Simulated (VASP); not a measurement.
# CuSn (P6_3/mmc) in VASP: relaxation of cell and atoms with r2SCAN

Aim: the relaxation of cell and atoms of CuSn with r2SCAN.

Everything below comes from runs of VASP 6.6.1. Logs are shortened: lines on timing, memory, paths and dates and some standing lists are left out, and cuts for length are marked.

## Step 1: The cell of the first run

The structure is hexagonal, space group P6_3/mmc (No. 194). Conventional cell: a = 4.231 Å, b = 4.231 Å, c = 5.135 Å, α = 90.00°, β = 90.00°, γ = 120.00°. Within 3.4 Å of Cu (site symmetry -3m) lie 2 Cu at 2.57 Å and 6 Sn at 2.76 Å. Sn (site symmetry -6m2) has 6 Cu at 2.76 Å and 6 Sn at 3.54 Å within 3.6 Å.

## Step 2: Relaxation of cell and atoms, r2SCAN

The input, POSCAR:

```
CuSn
1.0
    4.2307780000      0.0000000000      0.0000000000
   -2.1153890000      3.6639650000      0.0000000000
    0.0000000000      0.0000000000      5.1354980000
Cu Sn
2 2
Direct
    0.0000000000      0.0000000000      0.0000000000
    0.0000000000      0.0000000000      0.5000000000
    0.3333300000      0.6666700000      0.2500000000
    0.6666600000      0.3333300000      0.7500000000
```

The input, INCAR.step1:

```
PREC = Accurate
ENCUT = 660
ISMEAR = -1
SIGMA = 0.1
LREAL = False
LASPH = True
NELM = 120
GGA = PE
ALGO = Normal
EDIFF = 1E-5
LWAVE = True
LCHARG = False
GGA_COMPAT = False
IBRION = 2
ISIF = 3
EDIFFG = -0.005
NELMIN = 4
NSW = 100
KPAR = 4
```

The input, INCAR.step2:

```
PREC = Accurate
ENCUT = 660
EDIFF = 1E-7
ISMEAR = -1
SIGMA = 0.1
LREAL = False
LASPH = True
NELM = 120
ALGO = Normal
ISIF = 3
LWAVE = False
LCHARG = False
METAGGA = R2SCAN
LMIXTAU = True
IBRION = 2
NSW = 100
EDIFFG = -0.01
ISTART = 1
GGA_COMPAT = False
NELMIN = 4
KPAR = 4
```

The input, KPOINTS:

```
regular mesh
0
Gamma
  9 9 7
```

Potentials or basis: VASP PAW PBE potentials, release 64 (Cu, Sn_d).

On the command line:

```console
$ cat potpaw_PBE.64/Cu/POTCAR potpaw_PBE.64/Sn_d/POTCAR > POTCAR
$ cp INCAR.step1 INCAR
$ mpirun -np 4 vasp_std > vasp.out
$ cp INCAR.step2 INCAR
$ mpirun -np 4 vasp_std > vasp.out
```

OUTCAR:

```text
PREC = Accurate
   ENCUT = 660
   EDIFF = 1E-7
   ISMEAR = -1
   LREAL = False
   LASPH = True
   NELM = 120
   ISIF = 3
   METAGGA = R2SCAN
   IBRION = 2
   NSW = 100
   EDIFFG = -0.01
   ISTART = 1
   NELMIN = 4

 ion  position               nearest neighbor table
   1  0.000  0.000  0.000-   2 2.57   2 2.57   3 2.76   4 2.76   4 2.76   3 2.76   4 2.76   3 2.76

   2  0.000  0.000  0.500-   1 2.57   1 2.57   3 2.76   4 2.76   4 2.76   3 2.76   4 2.76   3 2.76

   3  0.333  0.667  0.250-   1 2.76   2 2.76   1 2.76   2 2.76   1 2.76   2 2.76   4 3.54   4 3.54
                             4 3.54   4 3.54   4 3.54   4 3.54
   4  0.667  0.333  0.750-   1 2.76   2 2.76   1 2.76   2 2.76   1 2.76   2 2.76   3 3.54   3 3.54
                             3 3.54   3 3.54   3 3.54   3 3.54

  LATTYP: Found a hexagonal cell.
 ALAT       =     4.2307780000
 C/A-ratio  =     1.2138424659

  Lattice vectors:

 A1 = (   4.2307780000,   0.0000000000,   0.0000000000)
 A2 = (  -2.1153890000,   3.6639650000,   0.0000000000)
 A3 = (   0.0000000000,   0.0000000000,   5.1354980000)

Analysis of symmetry for initial positions (statically):
=====================================================================
 Subroutine PRICEL returns:
 Original cell was already a primitive cell.

 Routine SETGRP: Setting up the symmetry group for a
 hexagonal supercell.

 Subroutine GETGRP returns: Found  4 space group operations
 (whereof  2 operations were pure point group operations)
 out of a pool of 24 trial point group operations.

The static configuration has the point symmetry C_2 .
 The point group associated with its full space group is C_2v.

Analysis of symmetry for dynamics (positions and initial velocities):
=====================================================================
 Subroutine PRICEL returns:
 Original cell was already a primitive cell.

 Routine SETGRP: Setting up the symmetry group for a
 hexagonal supercell.

 Subroutine GETGRP returns: Found  4 space group operations
 (whereof  2 operations were pure point group operations)
 out of a pool of 24 trial point group operations.

The dynamic configuration has the point symmetry C_2 .
 The point group associated with its full space group is C_2v.

 Subroutine INISYM returns: Found  4 space group operations
 (whereof  2 operations are pure point group operations),
 and found     1 'primitive' translations

----------------------------------------------------------------------------------------

                                     Primitive cell

  volume of cell :      79.6075

  direct lattice vectors                    reciprocal lattice vectors
     4.230778000  0.000000000  0.000000000     0.236363146  0.136464186  0.000000000
    -2.115389000  3.663965000  0.000000000     0.000000000  0.272928371  0.000000000
     0.000000000  0.000000000  5.135498000     0.000000000  0.000000000  0.194723082

  length of vectors
     4.230778000  4.230781269  5.135498000     0.272928582  0.272928371  0.194723082

  position of ions in fractional coordinates (direct lattice)
     0.000000000  0.000000000  0.000000000
     0.000000000  0.000000000  0.500000000
     0.333330000  0.666670000  0.250000000
     0.666660000  0.333330000  0.750000000

  ion indices of the primitive-cell ions
   primitive index   ion index
                 1           1
                 2           2
                 3           3
                 4           4

----------------------------------------------------------------------------------------

 KPOINTS: regular mesh

Automatic generation of k-mesh.
 Grid dimensions read from file:
 generate k-points for:    9    9    7

 Generating k-lattice:

  Cartesian coordinates                     Fractional coordinates (reciprocal lattice)
     0.026262572  0.015162687  0.000000000     0.111111111  0.000000000  0.000000000
     0.000000000  0.030325375  0.000000000     0.000000000  0.111111111  0.000000000
     0.000000000  0.000000000  0.027817583     0.000000000  0.000000000  0.142857143

  Length of vectors
     0.030325398  0.030325375  0.027817583

  Shift w.r.t. Gamma in fractional coordinates (k-lattice)
     0.000000000  0.000000000  0.000000000

 Subroutine IBZKPT returns following result:
 ===========================================

 Found    100 irreducible k-points:

 Following reciprocal coordinates:
            Coordinates               Weight
  0.000000  0.000000  0.000000      1.000000
  0.111111  0.000000  0.000000      4.000000
  0.000000  0.111111  0.000000      2.000000
  0.222222  0.000000  0.000000      4.000000
  0.000000  0.222222  0.000000      2.000000
  0.333333  0.000000  0.000000      4.000000
[... 16 lines left out ...]
 -0.222222 -0.444444  0.000000      4.000000
  0.444444  0.333333  0.000000      4.000000
 [... further k-points ...]
   k-points           NKPTS =    100   k-points in BZ     NKDIM =    100   number of bands    NBANDS=     30
   number of dos      NEDOS =    301   number of ions     NIONS =      4
   total plane-waves  NPLWV =  62208
   dimension x,y,z NGX =    36 NGY =   36 NGZ =   48
   dimension x,y,z NGXF=    72 NGYF=   72 NGZF=   96
   ions per type =               2   2
   NGX,Y,Z   is equivalent  to a cutoff of  14.15, 14.15, 15.54 a.u.
   NGXF,Y,Z  is equivalent  to a cutoff of  28.29, 28.29, 31.08 a.u.
 SYSTEM =  unknown system
   PREC   = accura    normal or accurate (medium, high low for compatibility)
   ISTART =      1    job   : 0-new  1-cont  2-samecut
   ICHARG =      0    charge: 1-file 2-atom 10-const
   ISPIN  =      1    spin polarized calculation?
   LNONCOLLINEAR =      F non collinear calculations
   LSORBIT =      F    spin-orbit coupling
   LASPH  =      T    aspherical Exc in radial PAW
   ENCUT  =  660.0 eV  48.51 Ry    6.96 a.u.   8.86  8.86 10.76*2*pi/ulx,y,z
   NELM   =    120;   NELMIN=  4; NELMDL=  0     # of ELM steps
   EDIFF  = 0.1E-06   stopping-criterion for ELM
   LREAL  =      F    real-space projection
   EDIFFG = -.1E-01   stopping-criterion for IOM
   NSW    =    100    number of steps for IOM
   IBRION =      2    ionic relax: 0-MD 1-quasi-New 2-CG
   NFREE  =      1    steps in history (QN), initial steepest desc. (CG)
   ISIF   =      3    stress and relaxation
   ISYM   =      2    0-nonsym 1-usesym 2-fastsym
   POTIM  = 0.5000    time-step for ionic-motion
   TEBEG  =    0.0;   TEEND  =   0.0 temperature during run
   PSTRESS=    0.0 pullay stress
   NELECT =      50.0000    total number of electrons
   NUPDOWN=      -1.0000    fix difference up-down
   EMIN   =  10.00;   EMAX   =-10.00  energy-range for DOS
   EFERMI =   0.00;   METHOD = LEGACY
   ISMEAR =    -1;   SIGMA  =   0.10  broadening in eV -4-tet -1-fermi 0-gaus
   EFERMI_NEDOS =   21; number of points for ismear=-14 and -15
   IALGO  =     38    algorithm
   IMIX   =      4    mixing-type and parameters
     AMIX     =   0.40;   BMIX     =  1.00
     AMIX_MAG =   1.60;   BMIX_MAG =  1.00
  volume/ion in A,a.u.               =      19.90       134.30
  Fermi-wavevector in a.u.,A,eV,Ry     =   1.401996  2.649388 26.743516  1.965593
  Thomas-Fermi vector in A             =   2.524802
   LORBIT       =      0    0 simple, 1 ext, 2 COOP (PROOUT), +10 PAW based schemes
   METAGGA = R2SCAN    functional components
   LHFCALC =     F    Hartree Fock is set to
   AEXX    =    0.0000 exact exchange contribution
   IVDW    =     0    specifies the selected vdW correction
   LEPSILON=     F    determine dielectric tensor
   LRPA    =     F    only Hartree local field effects (RPA)
 conjugate gradient relaxation of ions
 non-spin polarized calculation
  energy-cutoff  :      660.00
  volume of cell :       79.61
 maximum number of plane-waves:      3090
   NGX = 17   NGY = 17   NGZ = 21

--------------------------------------- Ionic step        1  -------------------------------------------

 number of electron      49.9999998 magnetization

 Free energy of the ion-electron system (eV)
  ---------------------------------------------------
  ext. energy  EPLUGINS =         0.00000000
  ---------------------------------------------------
  free energy    TOTEN  =       -71.05565550 eV

  energy without entropy =      -71.01865457  energy(sigma->0) =      -71.03715504

------------------------ aborting loop because EDIFF is reached ----------------------------------------

  FORCE on cell =-STRESS in cart. coord.  units (eV):
  Direction    XX          YY          ZZ          XY          YZ          ZX
  --------------------------------------------------------------------------------------
  -------------------------------------------------------------------------------------
  Total       -2.3853543     -2.3856293     -2.5543645      0.0000000      0.0000000      0.0000000
  in kB      -48.0075289    -48.0130640    -51.4090219      0.0000000      0.0000000      0.0000000
  external PRESSURE =     -49.1432049 kB  Pullay stress =       0.0000000 kB
[... 213 lines left out ...]
  energy  without entropy=      -71.1044547017  energy(sigma->0) =      -71.12097048

--------------------------------------- Ionic step        7  -------------------------------------------

 number of electron      49.9999994 magnetization

 Free energy of the ion-electron system (eV)
  ---------------------------------------------------
  ext. energy  EPLUGINS =         0.00000000
  ---------------------------------------------------
  free energy    TOTEN  =       -71.13750428 eV

  energy without entropy =      -71.10452502  energy(sigma->0) =      -71.12101465

 E-fermi :   8.3114     XC(G=0): -12.2071

 val. band max:        8.3027313557   @ k =   0.2222   0.0000   0.2857
 cond. band min:       8.4328669183   @ k =   0.0000   0.3333   0.4286
 fundamental gap:      0.1301355626
 Fermi energy:         8.3114089324

 k-point     1 :       0.0000    0.0000    0.0000
  band No.  band energies     occupation
      1     -13.8307      2.00000
      2     -13.8307      2.00000
      3     -13.7939      2.00000
      4     -13.7515      2.00000
      5     -13.7515      2.00000
      6     -13.7447      2.00000
[... 781 lines left out ...]
     29      11.4996      0.00000
     30      13.7432      0.00000

 [... further k-points ...]

------------------------ aborting loop because EDIFF is reached ----------------------------------------

  FORCE on cell =-STRESS in cart. coord.  units (eV):
  Direction    XX          YY          ZZ          XY          YZ          ZX
  --------------------------------------------------------------------------------------
  -------------------------------------------------------------------------------------
  Total       -0.0036000     -0.0035644     -0.0109070      0.0000000      0.0000000      0.0000000
  in kB       -0.0773020     -0.0765364     -0.2342018      0.0000000      0.0000000      0.0000000
  external PRESSURE =      -0.1293468 kB  Pullay stress =       0.0000000 kB
[... 19 lines left out ...]
  FREE ENERGIE OF THE ION-ELECTRON SYSTEM (eV)
  ---------------------------------------------------
  free  energy   TOTEN  =       -71.1375042832 eV

  energy  without entropy=      -71.1045250220  energy(sigma->0) =      -71.12101465

 reached required accuracy - stopping structural energy minimisation
```

It took 14 min on 4 MPI ranks of Intel Xeon 6975P-C (Granite Rapids), shared host; peak memory 0.49 GiB.

What came out:

| Quantity | Value |
| --- | --- |
| Free energy | -71.1375 eV |
| Relaxed volume | 18.65 Å³/atom |
| Relaxed cell | a = 4.145 Å, b = 4.145 Å, c = 5.014 Å, α = 90.00°, β = 90.00°, γ = 120.00° |
| Space group after relaxing (to 0.1 Å) | P6_3/mmc (No. 194) |
| Energy gained by relaxing | 20.5 meV/atom |
| Ionic steps | 7 |
| Pressure after relaxing | 0.0 GPa |
| Band gap on the k mesh | zero (bands 25 and 26 overlap by 4.57 eV) |

Step by step:
```
step  energy change (eV)  largest force (eV/Å)  pressure (GPa)  volume (Å³)
   1              0.0000                0.0001           -4.91        79.61
   2             -0.0685                0.0001            2.36        72.78
   3             -0.0818                0.0001           -0.02        74.61
   4             -0.0817                0.0001            0.13        74.51
   5             -0.0818                0.0000           -0.08        74.67
   6             -0.0818                0.0001           -0.05        74.65
   7             -0.0818                0.0000           -0.01        74.61
```

Final structure:
```
Cu Sn
1.0
     4.14537    0.00000    0.00000
    -2.07269    3.58998    0.00000
     0.00000    0.00000    5.01383
Cu Sn
2 2
Direct
  0.00000 0.00000 0.00000
  0.00000 0.00000 0.50000
  0.33333 0.66667 0.25000
  0.66666 0.33333 0.75000
```

Caveat: the PAW data sets were made with another functional, which shifts forces and pressure a little; spin-orbit coupling is left out, which moves the levels of the heavy elements.

The gap in the log of VASP goes by the Fermi energy; the results here count the filled bands.